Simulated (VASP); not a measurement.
# CaS (Oldhamite): Ca into a neighbouring Ca vacancy, part 3 of 4

Aim: the barrier for one hop in CaS (Oldhamite): Ca into a neighbouring Ca vacancy. The start is a cell from a database of measured crystal structures.

VASP 6.6.1; PBE; plane waves and PAW (Ca_pv, S).

So far. Step 2 (Relax the host): The run ended after 2 ionic steps, 0.001 eV below its first step, once forces and stress met EDIFFG = -0.02. Step 3 (Relax the start): The run ended after 6 ionic steps, 0.097 eV below its first step, once the forces on the free atoms met EDIFFG = -0.05.

The database entry behind the starting cell differs from later determinations by our own check (0.1 to 0.3 % short, probably kX units), so it need not match the best structure at ambient conditions.

## 4. Relax the end

The end state is relaxed in the same way, so that both ends share their errors.

File INCAR:

```
SYSTEM = Ca7S8
PREC = Normal
ENCUT = 280
EDIFF = 1E-05
NELM = 120
ISMEAR = 0
SIGMA = 0.05
LREAL = Auto
ALGO = Fast
GGA = PE
NBANDS = 67
LORBIT = 11
LWAVE = .FALSE.
LCHARG = .FALSE.
NCORE = 3
IBRION = 2
NSW = 60
ISIF = 2
EDIFFG = -0.05
POTIM = 0.4
MAXMIX = 40
ISYM = 0
```

File POSCAR:

```
Ca7S8
1.0
    0.0000000000      5.7099766538      5.7099766538
    5.7099766538      0.0000000000      5.7099766538
    5.7099766538      5.7099766538      0.0000000000
Ca S
7 8
Direct
   -0.0009915775     -0.0007817805      0.0011162233
    0.0010827841      0.5000410324      0.0020386541
    0.0018361590      0.4964074765      0.5007265565
    0.4981847897      0.0050182609     -0.0019388766
    0.4972984392      0.0016020835      0.4983276414
    0.4986628683      0.4978968790      0.0022926219
    0.5014714736      0.4968936700      0.4992275995
    0.2480301610      0.2461947283      0.2546301634
    0.2511781695      0.2477797007      0.7531113296
    0.2531812826      0.7477064497      0.2494535577
    0.2452312991      0.7495784230      0.7535595341
    0.7507697167      0.2519459645      0.2476687072
    0.7447116331      0.2511021394      0.7495760871
    0.7485214171      0.7492360401      0.2538595559
    0.7516025051      0.7500381472      0.7499581792
```

File KPOINTS:

```
Automatic mesh
0
Gamma
2 2 2
0 0 0
```

Potentials, in the order of the species: Ca_pv and S (PBE family, release 64).

Run with:

```console
mpirun -np 3 vasp_std
```

The log of the run:

```text
[... set-up lines as in an earlier step ...]
 entering main loop
       N       E                     dE             d eps       ncg     rms          rms(c)
DAV:   1     0.116206377210E+04    0.11621E+04   -0.23850E+04  1200   0.153E+03
DAV:   2     0.255332259229E+03   -0.90673E+03   -0.88125E+03  1072   0.476E+02
DAV:   3    -0.387373966842E+02   -0.29407E+03   -0.28752E+03  1392   0.210E+02
DAV:   4    -0.739038169620E+02   -0.35166E+02   -0.34737E+02  1552   0.791E+01
DAV:   5    -0.748895785399E+02   -0.98576E+00   -0.98129E+00  1712   0.170E+01    0.105E+01
RMM:   6    -0.736045903880E+02    0.12850E+01   -0.35556E+00  1527   0.513E+00    0.692E+00
RMM:   7    -0.737794643160E+02   -0.17487E+00   -0.21960E+00  1467   0.426E+00    0.456E+00
RMM:   8    -0.737110961537E+02    0.68368E-01   -0.34706E-01  1695   0.233E+00    0.316E+00
RMM:   9    -0.737309889354E+02   -0.19893E-01   -0.25621E-01  1519   0.218E+00    0.966E-01
RMM:  10    -0.737154293351E+02    0.15560E-01   -0.70873E-02  1723   0.958E-01    0.930E-01
RMM:  11    -0.737081069624E+02    0.73224E-02   -0.12815E-02  1504   0.502E-01    0.456E-01
RMM:  12    -0.737071606356E+02    0.94633E-03   -0.87874E-03  1627   0.332E-01    0.168E-01
RMM:  13    -0.737077664157E+02   -0.60578E-03   -0.14592E-03  1609   0.156E-01    0.987E-02
RMM:  14    -0.737080544925E+02   -0.28808E-03   -0.72886E-04  1599   0.101E-01    0.633E-02
RMM:  15    -0.737080316710E+02    0.22822E-04   -0.24179E-04  1448   0.525E-02    0.273E-02
RMM:  16    -0.737080466883E+02   -0.15017E-04   -0.59525E-05  1258   0.314E-02    0.214E-02
RMM:  17    -0.737080526182E+02   -0.59299E-05   -0.33320E-05  1076   0.222E-02
   1 F= -.73708053E+02 E0= -.73694674E+02  d E =-.737081E+02
 curvature:   0.00 expect dE= 0.000E+00 dE for cont linesearch  0.000E+00
 trial: gam= 0.00000 g(F)=  0.417E-01 g(S)=  0.000E+00 ort = 0.000E+00 (trialstep = 0.100E+01)
 search vector abs. value=  0.417E-01
 bond charge predicted
       N       E                     dE             d eps       ncg     rms          rms(c)
DAV:   1    -0.737337412424E+02   -0.25695E-01   -0.17687E+00  1456   0.520E+00    0.714E-01
RMM:   2    -0.737429885048E+02   -0.92473E-02   -0.10869E-01  1489   0.166E+00    0.214E-01
RMM:   3    -0.737454530694E+02   -0.24646E-02   -0.28317E-02  1647   0.696E-01    0.180E-01
RMM:   4    -0.737457442384E+02   -0.29117E-03   -0.44263E-03  1723   0.269E-01    0.176E-01
RMM:   5    -0.737457304977E+02    0.13741E-04   -0.60726E-04  1657   0.108E-01    0.634E-02
RMM:   6    -0.737457449096E+02   -0.14412E-04   -0.40980E-04  1622   0.624E-02    0.384E-02
RMM:   7    -0.737457347299E+02    0.10180E-04   -0.66179E-05  1221   0.331E-02    0.164E-02
RMM:   8    -0.737457419575E+02   -0.72275E-05   -0.66860E-05  1241   0.295E-02
   2 F= -.73745742E+02 E0= -.73732353E+02  d E =-.376893E-01
[...]
WARNING in EDDRMM: call to ZHEGV failed, returncode =   8  4     41
[... from here on, the cycles between the ionic steps are left out ...]
   3 F= -.73809456E+02 E0= -.73796040E+02  d E =-.101403E+00
[...]
WARNING in EDDRMM: call to ZHEGV failed, returncode =   6  3     45
[...]
WARNING in EDDRMM: call to ZHEGV failed, returncode =   6  3     49
   4 F= -.73816191E+02 E0= -.73802781E+02  d E =-.108139E+00
   5 F= -.73816250E+02 E0= -.73802838E+02  d E =-.108197E+00
   6 F= -.73818177E+02 E0= -.73804759E+02  d E =-.192752E-02
 trial-energy change:   -0.001928  1 .order   -0.001915   -0.002391   -0.001439
 step:   4.5639(harm=  4.5639)  dis= 0.01307  next Energy=   -73.819252 (dE=-0.300E-02)
 bond charge predicted
       N       E                     dE             d eps       ncg     rms          rms(c)
DAV:   1    -0.738147168160E+02    0.34524E-02   -0.45022E-01  1533   0.374E+00    0.405E-01
RMM:   2    -0.738175632210E+02   -0.28464E-02   -0.31949E-02  1536   0.983E-01    0.243E-01
RMM:   3    -0.738189457872E+02   -0.13826E-02   -0.11836E-02  1692   0.408E-01    0.247E-01
RMM:   4    -0.738191120849E+02   -0.16630E-03   -0.18473E-03  1705   0.159E-01    0.209E-01
RMM:   5    -0.738190468948E+02    0.65190E-04   -0.36136E-04  1675   0.697E-02    0.970E-02
RMM:   6    -0.738190313083E+02    0.15587E-04   -0.15972E-04  1455   0.415E-02    0.498E-02
WARNING in EDDRMM: call to ZHEGV failed, returncode =   6  3     38
RMM:   7    -0.738190303728E+02    0.93550E-06   -0.39963E-05   955   0.271E-02
   7 F= -.73819030E+02 E0= -.73805609E+02  d E =-.278074E-02
 curvature:  -2.34 expect dE=-0.346E-03 dE for cont linesearch -0.327E-04
 trial: gam= 0.00000 g(F)=  0.148E-03 g(S)=  0.000E+00 ort =-0.137E-03 (trialstep = 0.237E+01)
 search vector abs. value=  0.148E-03
 reached required accuracy - stopping structural energy minimisation
```

It took 2.2 min on 3 MPI ranks of AMD EPYC 7R43, shared host; peak memory 0.38 GiB; 6.6 min of CPU time.

Parts of OUTCAR (step 4):

```text
 Found      8 irreducible k-points:

   NELECT =     104.0000    total number of electrons

 E-fermi :   1.9983

 k-point     1 :       0.0000    0.0000    0.0000
  band No.  band energies     occupation
    ...
     46       1.4967      2.00000
     47       1.4975      2.00000
     48       1.4978      2.00000
     49       1.6392      2.00000
     50       1.6454      2.00000
     51       2.2829      0.00000
     52       2.2835      0.00000
     53       2.2837      0.00000
     54       4.9507      0.00000
     55       4.9512      0.00000
    ...

 k-point     2 :       0.5000    0.0000    0.0000
  band No.  band energies     occupation
    ...
     49       1.3339      2.00000
     50       1.5743      2.00000
     51       1.5764      2.00000
     52       2.0087      0.76997
     53       2.0106      0.72918
     54       6.1669      0.00000
     55       6.2034      0.00000
     56       6.2059      0.00000
     57       6.2153      0.00000
     58       6.3641      0.00000
    ...

  Total       -1.0214698     -1.0623839     -1.1676390      0.0033205      0.0024816      0.0016957
  in kB       -4.3954475     -4.5715037     -5.0244228      0.0142883      0.0106784      0.0072969
  external PRESSURE =      -4.6637913 kB  Pullay stress =       0.0000000 kB

 POSITION                                       TOTAL-FORCE (eV/Angst)
 -----------------------------------------------------------------------------------
      5.71230      5.71257     11.41450         0.000102     -0.007591     -0.013816
      2.85743      5.71322      8.55879         0.011937     -0.001423     -0.007215
      5.71285      8.57034      8.55915        -0.001237     -0.015049     -0.007257
      5.71146      2.85565      8.55918         0.000812      0.022818     -0.006700
      8.56982      5.71331      8.55765        -0.018990     -0.001291     -0.001139
      2.85408      2.85314      5.70181         0.001201      0.002934      0.008970
      5.70978      5.70965      5.70140         0.005622      0.002476      0.019344
      2.85706      2.85807      2.91776         0.000916     -0.001653      0.011925
      5.71288      5.71495      2.84891        -0.002685     -0.014815     -0.005067
      5.62937      2.85638      5.70301         0.016794     -0.001296     -0.000036
      8.56652      5.78380      5.70072        -0.000344      0.002475      0.008949
      2.85576      5.63100      5.70287         0.000971      0.011904     -0.001136
      5.78775      8.56404      5.70133        -0.006500      0.011538      0.011177
      5.71426      5.71436      8.55825        -0.006345     -0.006874      0.000864
      8.56770      8.56917      8.48823        -0.002254     -0.004153     -0.018864
 -----------------------------------------------------------------------------------
    total drift:                                0.000765      0.000326     -0.002452

  FREE ENERGIE OF THE ION-ELECTRON SYSTEM (eV)
  ---------------------------------------------------
  free  energy   TOTEN  =       -73.8190303728 eV

  energy  without entropy=      -73.7921884357  energy(sigma->0) =      -73.80560940

 total charge
# of ion       s       p       d       tot
------------------------------------------
    1        0.190   6.172   0.477   6.838
    2        0.190   6.172   0.478   6.840
    3        0.190   6.172   0.477   6.838
    4        0.190   6.172   0.478   6.840
    5        0.190   6.172   0.477   6.839
    6        0.227   6.194   0.615   7.036
    7        0.190   6.172   0.478   6.839
    8        1.330   2.417   0.000   3.747
    9        1.316   2.476   0.000   3.792
   10        1.329   2.419   0.000   3.748
   11        1.329   2.418   0.000   3.747
   12        1.329   2.418   0.000   3.748
   13        1.329   2.418   0.000   3.748
   14        1.316   2.474   0.000   3.790
   15        1.330   2.417   0.000   3.747
--------------------------------------------------
tot         11.974  62.683   3.479  78.136

[... 6 parts as in an earlier step ...]

[... 6 further parts left out ...]
```

CONTCAR:

```
Ca7S8
   1.00000000000000
     0.0000000000000000    5.7099766538000001    5.7099766538000001
     5.7099766538000001    0.0000000000000000    5.7099766538000001
     5.7099766538000001    5.7099766538000001    0.0000000000000000
  Ca              S
     7     8
Direct
     0.9995456127456936    0.9994985510241904    0.0009089607695027
     0.9995295163997329    0.4993882076808691    0.0010391081075820
     0.9997103514687821    0.4992720703643005    0.5012308255922853
     0.4994217109416728    0.9995652888325591    0.0006950085822398
     0.4992255464881017    0.9994930799481688    0.5013577500479707
     0.4992020969771989    0.4993670001420383    0.0004744124586360
     0.4992374015762882    0.4992598976708169    0.5007050969260027
     0.2555860160837701    0.2554081059973922    0.2449539387618202
     0.2496492779536963    0.2492867784773906    0.7512223479064571
     0.2565698817288685    0.7422095664416687    0.2436734894201208
     0.2555178998323848    0.7428608460654367    0.7574110823849314
     0.7423942810542469    0.2563606953065727    0.2437746962606505
     0.7423514201160808    0.2561339918212041    0.7574866839294467
     0.7494207487632982    0.7494036367422167    0.2513473624430696
     0.7434093584701930    0.7431514981851852    0.7573267707092919
```

Relaxation path:

```csv
step,energy less that of the first step (eV),largest force (eV/Å)
1,0.0000,0.4265
2,-0.0377,0.3533
3,-0.1014,0.1576
4,-0.1081,0.0776
5,-0.1082,0.0702
6,-0.1101,0.0533
7,-0.1110,0.0238
```

The atoms that moved most (Å):

```csv
atom,dx,dy,dz,length
S8,-0.003,-0.012,0.096,0.097
S15,0.003,-0.005,-0.086,0.086
S11,-0.016,0.081,0.020,0.085
S13,0.074,0.032,0.015,0.082
S12,0.003,-0.070,-0.023,0.074
S10,-0.064,-0.014,-0.012,0.067
Ca4,-0.016,0.022,-0.024,0.036
Ca5,0.005,0.028,-0.001,0.029
```

Final coordinates:

```cif
data_structure
_symmetry_space_group_name_H-M 'P 1'
_symmetry_Int_Tables_number 1
_cell_length_a 8.0751
_cell_length_b 8.0751
_cell_length_c 8.0751
_cell_angle_alpha 60.000
_cell_angle_beta 60.000
_cell_angle_gamma 60.000
_cell_volume 372.33
loop_
_atom_site_label
_atom_site_type_symbol
_atom_site_fract_x
_atom_site_fract_y
_atom_site_fract_z
_atom_site_occupancy
Ca1 Ca 0.99955 0.99950 0.00091 1
Ca2 Ca 0.99953 0.49939 0.00104 1
Ca3 Ca 0.99971 0.49927 0.50123 1
Ca4 Ca 0.49942 0.99957 0.00070 1
Ca5 Ca 0.49923 0.99949 0.50136 1
Ca6 Ca 0.49920 0.49937 0.00047 1
Ca7 Ca 0.49924 0.49926 0.50071 1
S8 S 0.25559 0.25541 0.24495 1
S9 S 0.24965 0.24929 0.75122 1
S10 S 0.25657 0.74221 0.24367 1
S11 S 0.25552 0.74286 0.75741 1
S12 S 0.74239 0.25636 0.24377 1
S13 S 0.74235 0.25613 0.75749 1
S14 S 0.74942 0.74940 0.25135 1
S15 S 0.74341 0.74315 0.75733 1
```

Numbers from this step:

```yaml
electronic_cycles: 62
free_energy_toten: -73.8190 eV
energy_at_zero_smearing: -73.8056 eV
fermi_energy: 1.998 eV
```

The run ended after 7 ionic steps, 0.111 eV below its first step, once the forces on the free atoms met EDIFFG = -0.05.

[end of part 3 of 4]

[Lines on the potential files, build, host, timing and source positions are cut from VASP's logs without a mark.]

[Logs are printed without paths, hosts, clocks, repeated set-up lines and the standing remarks that a program may print on its own settings, such as how far it seeks lower states.]

[Hosts, paths, dates, database ids (printed as entryN), source tags and the programs' standing remarks are cut or masked in the printed files.]

[Runs that stopped without an error message from VASP are left out.]
